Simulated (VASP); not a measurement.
# LaGaBiAs: structure and properties in VASP, part 2 of 2

Wanted: the relaxed cell of LaGaBiAs and its properties. The cell is invented: it takes the structure of a Materials Project entry for InGaAs2 (space group 160 there), with some of its atoms replaced by other elements, volume scaled by an estimate. It may not be a known or stable phase.

VASP 6.6.1, plane waves and PAW; the level of theory is named at each step.

So far. Step 4 (Single point with fields (r2SCAN + D4)): In this run the pressure is -0.03 GPa, small enough to go on. Step 5 (Band structure (r2SCAN + D4)): There is no gap at this level. The relaxed cell has a = 4.306, c = 24.860 Å (conventional setting).

## (6) Density of states (r2SCAN + D4) (continued)

The density of states has structure finer than the step of the table below, so its rows give means over 0.5 eV, whole bins alone (the curve runs from -12.0 to 2.58 eV). Peaks (eV: height): total -10.05: 9.77, -0.12: 5.71, 1.36: 8.11; La d -0.12: 1.09, 0.75: 0.908, 1.36: 1.64, 2.23: 1.34; Bi p -3.08: 0.440, -1.86: 0.861, -1.51: 0.816, -0.12: 1.77; As p -3.08: 0.950, -2.47: 1.08, -1.51: 0.818, -1.16: 0.590.

States under -12.0 eV and over 2.6 eV are left out. Density of states against energy, zero at the Fermi level; means over each step; 7 of 9 lines; values in states/eV/cell:

| energy (eV) | total | La f | La d | Bi p | As p | Ga p | Ga s |
| --- | --- | --- | --- | --- | --- | --- | --- |
| -11.5 | 1.12 | 4.3e-4 | 0.00199 | 0.00159 | 0.00256 | 0.00974 | 0.103 |
| -11.0 | 2.07 | 9.8e-4 | 0.00516 | 0.00184 | 0.00384 | 0.0390 | 0.0978 |
| -10.5 | 0.751 | 6.4e-4 | 0.00207 | 3.3e-4 | 7.1e-4 | 0.0150 | 0.00987 |
| -10.0 | 3.76 | 0.00598 | 0.0396 | 5.6e-4 | 0.00318 | 0.0348 | 0.0379 |
| -9.5 | 0 | 0 | 0 | 0 | 0 | 0 | 0 |
| -9.0 | 0 | 0 | 0 | 0 | 0 | 0 | 0 |
| -8.5 | 0 | 0 | 0 | 0 | 0 | 0 | 0 |
| -8.0 | 0 | 0 | 0 | 0 | 0 | 0 | 0 |
| -7.5 | 0 | 0 | 0 | 0 | 0 | 0 | 0 |
| -7.0 | 0 | 0 | 0 | 0 | 0 | 0 | 0 |
| -6.5 | 1.51 | 0.00108 | 0.00897 | 0.0311 | 0.166 | 0.0184 | 0.562 |
| -6.0 | 0.929 | 9.0e-4 | 0.00560 | 0.0231 | 0.101 | 0.0148 | 0.327 |
| -5.5 | 0.598 | 1.0e-3 | 0.00425 | 0.0216 | 0.0616 | 0.0108 | 0.197 |
| -5.0 | 0.529 | 0.00131 | 0.00483 | 0.0303 | 0.0487 | 0.0104 | 0.159 |
| -4.5 | 0.427 | 0.00126 | 0.00635 | 0.0379 | 0.0333 | 0.0106 | 0.104 |
| -4.0 | 0.0198 | 0 | 1.8e-4 | 5.2e-4 | 0.00421 | 0.00232 | 7.8e-4 |
| -3.5 | 0.719 | 0.00108 | 0.00647 | 0.0157 | 0.169 | 0.0934 | 0.00535 |
| -3.0 | 2.87 | 0.00930 | 0.0802 | 0.225 | 0.528 | 0.274 | 0.0268 |
| -2.5 | 3.18 | 0.0107 | 0.0990 | 0.227 | 0.694 | 0.314 | 0.0178 |
| -2.0 | 2.70 | 0.0116 | 0.144 | 0.469 | 0.336 | 0.200 | 0.0134 |
| -1.5 | 3.74 | 0.0291 | 0.275 | 0.634 | 0.500 | 0.144 | 0.0104 |
| -1.0 | 2.29 | 0.0258 | 0.276 | 0.406 | 0.268 | 0.0362 | 0.00973 |
| -0.5 | 2.40 | 0.0610 | 0.302 | 0.680 | 0.102 | 0.0150 | 0.0132 |
| 0.0 | 2.15 | 0.0809 | 0.384 | 0.655 | 0.0556 | 0.0102 | 0.00989 |
| 0.5 | 2.05 | 0.0518 | 0.321 | 0.0756 | 0.146 | 0.0482 | 0.152 |
| 1.0 | 2.54 | 0.131 | 0.496 | 0.0904 | 0.115 | 0.0560 | 0.111 |
| 1.5 | 3.66 | 0.436 | 0.718 | 0.149 | 0.104 | 0.0931 | 0.0929 |
| 2.0 | 4.91 | 2.38 | 0.514 | 0.0895 | 0.123 | 0.110 | 0.159 |

Force by atom:

| atom | x (eV/Å) | y (eV/Å) | z (eV/Å) | size |
| --- | --- | --- | --- | --- |
| Bi1 | 0.000 | 0.000 | -0.019 | 0.019 |
| La2 | 0.000 | 0.000 | 0.070 | 0.070 |
| As3 | 0.000 | 0.000 | 0.053 | 0.053 |
| Ga4 | 0.000 | 0.000 | -0.104 | 0.104 |

The finer mesh and the other smearing move the Fermi level by -0.05 eV from the 6×6×6 run, a small shift, which tests the Fermi level alone. Of the states within 0.3 eV of the Fermi level, the largest shares in the PAW spheres are Bi p 31 % and La d 17 %. The rest lies in smaller channels or between the spheres.

## (7) Field gradients at the nuclei (r2SCAN + D4)

Field gradients probe how far the charge around each nucleus departs from cubic symmetry; LASPH keeps the non-spherical terms inside the spheres.

INCAR reads:

```
SYSTEM = LaGaBiAs
PREC = Accurate
ENCUT = 400
EDIFF = 1E-07
NELM = 100
ISMEAR = -1
SIGMA = 0.05
LREAL = .FALSE.
ALGO = Normal
METAGGA = R2SCAN
IVDW = 13
VDW_S6 = 1
VDW_S8 = 0.6018749
VDW_A1 = 0.51559235
VDW_A2 = 5.77342911
LASPH = .TRUE.
NBANDS = 28
LORBIT = 11
LWAVE = .FALSE.
LCHARG = .FALSE.
KPAR = 2
LEFG = .TRUE.
```

POSCAR reads:

```
LaGaBiAs
1.0
    2.1532386967      1.2431726412      8.2865368451
   -2.1532386967      1.2431726412      8.2865368451
    0.0000000000     -2.4863452822      8.2865368451
Bi La As Ga
1 1 1 1
Direct
    0.0189236678      0.0189236678      0.0189236678
    0.6120083952      0.6120083952      0.6120083952
    0.4902051765      0.4902051765      0.4902051765
    0.1288637606      0.1288637606      0.1288637606
```

KPOINTS reads:

```
Automatic mesh
0
Gamma
6 6 6
0 0 0
```

The projector-augmented-wave data sets are Bi_d, La, As and Ga_d (PBE family, release 64).

Started as:

```sh
mpirun -np 2 vasp_std
```

Wall time 5.8 min (2 MPI ranks of Intel Xeon 6975P-C (Granite Rapids), shared host); peak memory 1.1 GiB; 12 min of CPU time.

Numbers from this step:

```yaml
scf_cycles: 20
bands: 28
irreducible_k_points: 32
free_energy_toten: -116.0611 eV
fermi_energy: 4.631 eV
pressure: -0.01411 GPa
```

Electric field gradients, by row:

| atom | Vxx (V/Å²) | Vyy (V/Å²) | Vzz (V/Å²) | asymmetry |
| --- | --- | --- | --- | --- |
| Bi1 | -196.7 | -196.7 | 393.4 | 0 |
| La2 | 70.44 | 70.44 | -140.9 | 0 |
| As3 | 87.3 | 87.3 | -174.6 | 0 |
| Ga4 | -7.065 | -7.063 | 14.13 | 0 |

The largest gradient, 393.44 V/Å², sits on Bi1; times the quadrupole moment of a nucleus that has one, it gives the coupling that NMR and NQR see.

## (8) Band structure (r2SCAN + D4 + SOC)

This step: r2SCAN with D4, spin-orbit coupling; plane waves and PAW (Bi_d, La, As, Ga_d); invented cell (VASP 6.6.1).

Levels along the symmetry lines show where the bands peak and cross; KPOINTS_OPT computes them in the converged potential. Spin-orbit coupling needs spinors and the noncollinear program, where each band holds one electron.

INCAR, as its differences from that of step 7:

```diff
@@ -3,3 +3,3 @@
 ENCUT = 400
-EDIFF = 1E-07
+EDIFF = 1E-06
 NELM = 100
@@ -16,3 +16,8 @@
 LASPH = .TRUE.
-NBANDS = 28
+LNONCOLLINEAR = .TRUE.
+MAGMOM = 0 0 0 0 0 0 0 0 0 0 0 0
+NBANDS = 56
+GGA_COMPAT = .FALSE.
+LSORBIT = .TRUE.
+LMAXMIX = 6
 LORBIT = 11
@@ -21,2 +26 @@
 KPAR = 2
-LEFG = .TRUE.
```

POSCAR is that of step 7.

KPOINTS reads:

```
Automatic mesh
0
Gamma
5 5 5
0 0 0
```

KPOINTS_OPT reads:

```
Line mode
16
Line-mode
Reciprocal
  0.00000000   0.00000000   0.00000000 GAMMA
  0.50000000   0.00000000   0.00000000 L

  0.50000000   0.00000000   0.00000000 L
  0.50000000   0.18167131  -0.18167131 B1

  0.81832869   0.50000000   0.18167131 B
  0.50000000   0.50000000   0.50000000 Z

  0.50000000   0.50000000   0.50000000 Z
  0.00000000   0.00000000   0.00000000 GAMMA

  0.00000000   0.00000000   0.00000000 GAMMA
  0.34083565   0.00000000  -0.34083565 X

  0.65916435   0.34083565   0.00000000 Q
  0.50000000   0.50000000   0.00000000 F

  0.50000000   0.50000000   0.00000000 F
  0.65916435   0.65916435   0.18167131 P1

  0.65916435   0.65916435   0.18167131 P1
  0.50000000   0.50000000   0.50000000 Z

  0.50000000   0.00000000   0.00000000 L
  0.81832869   0.34083565   0.34083565 P
```

Started as:

```sh
mpirun -np 2 vasp_ncl
```

Run time: 17 min. Hardware: 2 MPI ranks.

The run was cut off at its time limit.

More ranks or a longer limit would be the way on.

## (9) What came out

```yaml
relaxed_volume: 33.27 Å³/atom
relaxed_conventional_cell_a_b_c: 4.306, 4.306, 24.860 Å; angles 90.0, 90.0, 120.0°
space_group_after_relaxing_within_0p02_a: R3m (No. 160)
band_gap: none, a metal
dos_at_the_fermi_level: 0.597 states/eV/cell
largest_field_gradient_vzz: 393.44 V/Å² on Bi1
```

In words: With r2SCAN + D4, LaGaBiAs relaxes to 33.27 Å³/atom in space group R3m (held by the symmetry of the run) and comes out as a metal. Not obtained: band structure (r2SCAN + D4 + SOC), because the run hit its time limit. Band structure (r2SCAN + D4): Of the bands kept, 1 crosses the Fermi level on this path. Spin-orbit coupling is left out, and with elements this heavy it would split and shift bands near the Fermi level. The k-sampling is coarse for a metal, so the Fermi level, pressures and the shape of the cell carry errors. No search among competing phases was made. All values are for a static lattice at zero temperature.

[Lines on the potential files, build, host, timing and source positions are cut from VASP's logs without a mark.]

[Logs are printed without paths, hosts, clocks, repeated set-up lines and the standing remarks that a program may print on its own settings, such as how far it seeks lower states.]

[Hosts, paths, dates, database ids (printed as entryN), source tags and the programs' standing remarks are cut or masked in the printed files.]

[A measured line is paired with the nearest computed mode of its activity, which favours agreement.]

[In band tables of VASP the shares of atoms and orbitals are scaled to a sum of 1 inside the atoms' spheres.]
